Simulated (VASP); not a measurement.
# TlCl (P4/mmm) in VASP: single point with LDA

Aim: the single point of TlCl with LDA.

Everything below comes from runs of VASP 6.6.1. Logs are shortened: lines on timing, memory, paths and dates and some standing lists are left out, and cuts for length are marked.

**1. The cell of the first run**

It takes space group P4/mmm (No. 123, tetragonal). The conventional cell has a = 3.834 Å, b = 3.834 Å, c = 3.757 Å, α = 90.00°, β = 90.00°, γ = 90.00°. Tl (site symmetry 4/mmm) has 8 Cl at 3.30 Å and 6 Tl at 3.76 to 3.83 Å within 4.3 Å. Within 4.3 Å of Cl (site symmetry 4/mmm) lie 8 Tl at 3.30 Å and 6 Cl at 3.76 to 3.83 Å.

**2. Single point, LDA (uniaxial strain)**

File INCAR:

```
SYSTEM = TlCl
ALGO = Normal
EDIFF = 1E-6
ENCUT = 500
GGA_COMPAT = .False.
ISIF = 2
ISMEAR = 0
LASPH = .True.
LCHARG = .False.
LREAL = .False.
LWAVE = .False.
NBANDS = 17
NELM = 120
PREC = Accurate
SIGMA = 0.01
```

File KPOINTS:

```
k-points
0
Gamma
  6 6 6
  0 0 0
```

File POSCAR:

```
TlCl
1.0
    3.8340000000      0.0000000000      0.0000000000
    0.0000000000      3.8340000000      0.0000000000
    0.0000000000      0.0000000000      3.7573200000
Tl Cl
1 1
Direct
    0.0000000000      0.0000000000      0.0000000000
    0.5000000000      0.5000000000      0.5000000000
```

Potentials or basis: VASP PAW LDA potentials, release 64 (Tl_d, Cl).

Command:

```console
cat potpaw_LDA.64/Tl_d/POTCAR potpaw_LDA.64/Cl/POTCAR > POTCAR
mpirun -np 1 vasp_std > vasp.out
```

OUTCAR:

```text
SYSTEM = TlCl
   EDIFF = 1E-6
   ENCUT = 500
   ISIF = 2
   ISMEAR = 0
   LASPH = .True.
   LREAL = .False.
   NELM = 120
   PREC = Accurate

 ion  position               nearest neighbor table
   1  0.000  0.000  0.000-   2 3.30   2 3.30   2 3.30   2 3.30   2 3.30   2 3.30   2 3.30   2 3.30

   2  0.500  0.500  0.500-   1 3.30   1 3.30   1 3.30   1 3.30   1 3.30   1 3.30   1 3.30   1 3.30

  LATTYP: Found a simple tetragonal cell.
 ALAT       =     3.8340000000
 C/A-ratio  =     0.9800000000

  Lattice vectors:

 A1 = (   3.8340000000,   0.0000000000,   0.0000000000)
 A2 = (   0.0000000000,   3.8340000000,   0.0000000000)
 A3 = (   0.0000000000,   0.0000000000,   3.7573200000)

Analysis of symmetry for initial positions (statically):
=====================================================================
 Subroutine PRICEL returns:
 Original cell was already a primitive cell.

 Routine SETGRP: Setting up the symmetry group for a
 simple tetragonal supercell.

 Subroutine GETGRP returns: Found 16 space group operations
 (whereof 16 operations were pure point group operations)
 out of a pool of 16 trial point group operations.

The static configuration has the point symmetry D_4h.

Analysis of symmetry for dynamics (positions and initial velocities):
=====================================================================
 Subroutine PRICEL returns:
 Original cell was already a primitive cell.

 Routine SETGRP: Setting up the symmetry group for a
 simple tetragonal supercell.

 Subroutine GETGRP returns: Found 16 space group operations
 (whereof 16 operations were pure point group operations)
 out of a pool of 16 trial point group operations.

The dynamic configuration has the point symmetry D_4h.

 Subroutine INISYM returns: Found 16 space group operations
 (whereof 16 operations are pure point group operations),
 and found     1 'primitive' translations

----------------------------------------------------------------------------------------

                                     Primitive cell

  volume of cell :      55.2309

  direct lattice vectors                    reciprocal lattice vectors
     3.834000000  0.000000000  0.000000000     0.260824204  0.000000000  0.000000000
     0.000000000  3.834000000  0.000000000     0.000000000  0.260824204  0.000000000
     0.000000000  0.000000000  3.757320000     0.000000000  0.000000000  0.266147147

  length of vectors
     3.834000000  3.834000000  3.757320000     0.260824204  0.260824204  0.266147147

  position of ions in fractional coordinates (direct lattice)
     0.000000000  0.000000000  0.000000000
     0.500000000  0.500000000  0.500000000

  ion indices of the primitive-cell ions
   primitive index   ion index
                 1           1
                 2           2

----------------------------------------------------------------------------------------

 KPOINTS: k-points

Automatic generation of k-mesh.
 Grid dimensions read from file:
 generate k-points for:    6    6    6

 Generating k-lattice:

  Cartesian coordinates                     Fractional coordinates (reciprocal lattice)
     0.043470701  0.000000000  0.000000000     0.166666667  0.000000000  0.000000000
     0.000000000  0.043470701  0.000000000     0.000000000  0.166666667  0.000000000
     0.000000000  0.000000000  0.044357858     0.000000000  0.000000000  0.166666667

  Length of vectors
     0.043470701  0.043470701  0.044357858

  Shift w.r.t. Gamma in fractional coordinates (k-lattice)
     0.000000000  0.000000000  0.000000000

 Subroutine IBZKPT returns following result:
 ===========================================

 Found     40 irreducible k-points:

 Following reciprocal coordinates:
            Coordinates               Weight
  0.000000  0.000000  0.000000      1.000000
  0.166667  0.000000  0.000000      4.000000
  0.333333  0.000000  0.000000      4.000000
  0.500000  0.000000  0.000000      2.000000
  0.166667  0.166667  0.000000      4.000000
  0.333333  0.166667  0.000000      8.000000
[... 16 lines left out ...]
  0.333333  0.000000  0.333333      8.000000
  0.500000  0.000000  0.333333      4.000000
 [... further k-points ...]
   k-points           NKPTS =     40   k-points in BZ     NKDIM =     40   number of bands    NBANDS=     17
   number of dos      NEDOS =    301   number of ions     NIONS =      2
   total plane-waves  NPLWV =  21952
   dimension x,y,z NGX =    28 NGY =   28 NGZ =   28
   dimension x,y,z NGXF=    56 NGYF=   56 NGZF=   56
   ions per type =               1   1
   NGX,Y,Z   is equivalent  to a cutoff of  12.14, 12.14, 12.39 a.u.
   NGXF,Y,Z  is equivalent  to a cutoff of  24.28, 24.28, 24.78 a.u.
 SYSTEM =  TlCl
   PREC   = accura    normal or accurate (medium, high low for compatibility)
   ISTART =      0    job   : 0-new  1-cont  2-samecut
   ICHARG =      2    charge: 1-file 2-atom 10-const
   ISPIN  =      1    spin polarized calculation?
   LNONCOLLINEAR =      F non collinear calculations
   LSORBIT =      F    spin-orbit coupling
   LASPH  =      T    aspherical Exc in radial PAW
   ENCUT  =  500.0 eV  36.75 Ry    6.06 a.u.   6.99  6.99  6.85*2*pi/ulx,y,z
   NELM   =    120;   NELMIN=  2; NELMDL= -5     # of ELM steps
   EDIFF  = 0.1E-05   stopping-criterion for ELM
   LREAL  =      F    real-space projection
   EDIFFG = 0.1E-04   stopping-criterion for IOM
   NSW    =      0    number of steps for IOM
   IBRION =     -1    ionic relax: 0-MD 1-quasi-New 2-CG
   NFREE  =      0    steps in history (QN), initial steepest desc. (CG)
   ISIF   =      2    stress and relaxation
   ISYM   =      2    0-nonsym 1-usesym 2-fastsym
   POTIM  = 0.5000    time-step for ionic-motion
   TEBEG  =    0.0;   TEEND  =   0.0 temperature during run
   PSTRESS=    0.0 pullay stress
   NELECT =      20.0000    total number of electrons
   NUPDOWN=      -1.0000    fix difference up-down
   EMIN   =  10.00;   EMAX   =-10.00  energy-range for DOS
   EFERMI =   0.00;   METHOD = LEGACY
   ISMEAR =     0;   SIGMA  =   0.01  broadening in eV -4-tet -1-fermi 0-gaus
   EFERMI_NEDOS =   21; number of points for ismear=-14 and -15
   IALGO  =     38    algorithm
   IMIX   =      4    mixing-type and parameters
     AMIX     =   0.40;   BMIX     =  1.00
     AMIX_MAG =   1.60;   BMIX_MAG =  1.00
  volume/ion in A,a.u.               =      27.62       186.36
  Fermi-wavevector in a.u.,A,eV,Ry     =   1.166874  2.205072 18.525629  1.361595
  Thomas-Fermi vector in A             =   2.303382
   LORBIT       =      0    0 simple, 1 ext, 2 COOP (PROOUT), +10 PAW based schemes
   GGA     = CA    functional components
   LHFCALC =     F    Hartree Fock is set to
   AEXX    =    0.0000 exact exchange contribution
   IVDW    =     0    specifies the selected vdW correction
   LEPSILON=     F    determine dielectric tensor
   LRPA    =     F    only Hartree local field effects (RPA)
 non-spin polarized calculation
 Gauss-broadening in eV      SIGMA  =   0.01
  energy-cutoff  :      500.00
  volume of cell :       55.23
 maximum number of plane-waves:      1418
 NGX is ok and might be reduce to    28
   NGX = 13   NGY = 13   NGZ = 13

 number of electron      19.9999996 magnetization

 Free energy of the ion-electron system (eV)
  ---------------------------------------------------
  ext. energy  EPLUGINS =         0.00000000
  ---------------------------------------------------
  free energy    TOTEN  =        -6.96192443 eV

  energy without entropy =       -6.96192443  energy(sigma->0) =       -6.96192443

 E-fermi :   2.7726     XC(G=0):  -9.6909

 val. band max:        2.7166641456   @ k =   0.5000   0.0000   0.0000
 cond. band min:       4.4141670994   @ k =   0.0000   0.0000   0.5000
 fundamental gap:      1.6975029538
 Fermi energy:         2.7725725936

 k-point     1 :       0.0000    0.0000    0.0000
  band No.  band energies     occupation
      1     -11.1106      2.00000
      2      -7.2862      2.00000
      3      -7.2574      2.00000
      4      -7.0072      2.00000
      5      -7.0064      2.00000
      6      -7.0064      2.00000
[... 9 lines left out ...]
     16      15.2456      0.00000
     17      16.6937      0.00000

 k-point     2 :       0.1667    0.0000    0.0000
  band No.  band energies     occupation
      1     -11.0451      2.00000
      2      -7.2780      2.00000
      3      -7.2171      2.00000
      4      -7.0295      2.00000
      5      -7.0276      2.00000
      6      -7.0045      2.00000
[... 9 lines left out ...]
     16      16.5617      0.00000
     17      16.6754      0.00000

 k-point     3 :       0.3333    0.0000    0.0000
  band No.  band energies     occupation
      1     -10.9067      2.00000
      2      -7.2686      2.00000
      3      -7.1344      2.00000
      4      -7.0734      2.00000
      5      -7.0694      2.00000
      6      -7.0006      2.00000
[... 9 lines left out ...]
     16      14.8577      0.00000
     17      16.8737      0.00000

 k-point     4 :       0.5000    0.0000    0.0000
  band No.  band energies     occupation
      1     -10.8334      2.00000
      2      -7.2644      2.00000
      3      -7.0961      2.00000
      4      -7.0949      2.00000
      5      -7.0900      2.00000
      6      -6.9987      2.00000
[... 9 lines left out ...]
     16      16.4634      0.00000
     17      16.8502      0.00000
[... 343 lines left out ...]
      1     -10.8500      2.00000
      2      -7.2136      2.00000
      3      -7.1030      2.00000
      4      -7.0777      2.00000
      5      -7.0769      2.00000
      6      -7.0186      2.00000
[... 9 lines left out ...]
     16      15.1682      0.00000
     17      15.2390      0.00000

 k-point    23 :       0.3333    0.0000    0.3333
  band No.  band energies     occupation
      1     -10.7732      2.00000
      2      -7.1804      2.00000
      3      -7.0681      2.00000
      4      -7.0623      2.00000
      5      -7.0549      2.00000
      6      -7.0240      2.00000
[... 9 lines left out ...]
     16      14.2982      0.00000
     17      15.8646      0.00000

 k-point    24 :       0.5000    0.0000    0.3333
  band No.  band energies     occupation
      1     -10.7342      2.00000
      2      -7.1700      2.00000
      3      -7.0743      2.00000
      4      -7.0619      2.00000
      5      -7.0519      2.00000
      6      -6.9793      2.00000
[... 9 lines left out ...]
     16      14.5297      0.00000
     17      15.1526      0.00000

 [... further k-points ...]

------------------------ aborting loop because EDIFF is reached ----------------------------------------

  FORCE on cell =-STRESS in cart. coord.  units (eV):
  Direction    XX          YY          ZZ          XY          YZ          ZX
  --------------------------------------------------------------------------------------
  -------------------------------------------------------------------------------------
  Total       -0.9998543     -0.9998543     -0.8200343      0.0000000      0.0000000      0.0000000
  in kB      -29.0044686    -29.0044686    -23.7881257      0.0000000      0.0000000      0.0000000
  external PRESSURE =     -27.2656877 kB  Pullay stress =       0.0000000 kB

 VOLUME and BASIS-vectors are now :
 -----------------------------------------------------------------------------
  energy-cutoff  :      500.00
  volume of cell :       55.23
      direct lattice vectors                 reciprocal lattice vectors
     3.834000000  0.000000000  0.000000000     0.260824204  0.000000000  0.000000000
     0.000000000  3.834000000  0.000000000     0.000000000  0.260824204  0.000000000
     0.000000000  0.000000000  3.757320000     0.000000000  0.000000000  0.266147147

 POSITION                                       TOTAL-FORCE (eV/Angst)
 -----------------------------------------------------------------------------------
      0.00000      0.00000      0.00000         0.000000      0.000000      0.000000
      1.91700      1.91700      1.87866         0.000000      0.000000      0.000000
 -----------------------------------------------------------------------------------
    total drift:                               -0.000000      0.000000      0.000000

  FREE ENERGIE OF THE ION-ELECTRON SYSTEM (eV)
  ---------------------------------------------------
  free  energy   TOTEN  =        -6.9619244279 eV

  energy  without entropy=       -6.9619244279  energy(sigma->0) =       -6.96192443
```

Run time: 22 s. Hardware: 1 thread of Intel Xeon 6975P-C (Granite Rapids), shared host; peak memory 0.15 GiB.

Results:

```
Free energy            : -6.9619 eV
Pressure               : -2.7 GPa
Band gap on the k mesh : 1.70 eV (least direct gap 1.73 eV)
```

Stress tensor (GPa, compression positive):
```
-2.90  0.00  0.00
 0.00 -2.90  0.00
 0.00  0.00 -2.38
```

Caveat: the cell differs from its parent crystal (uniaxial strain); spin-orbit coupling is left out, which moves the levels of the heavy elements.
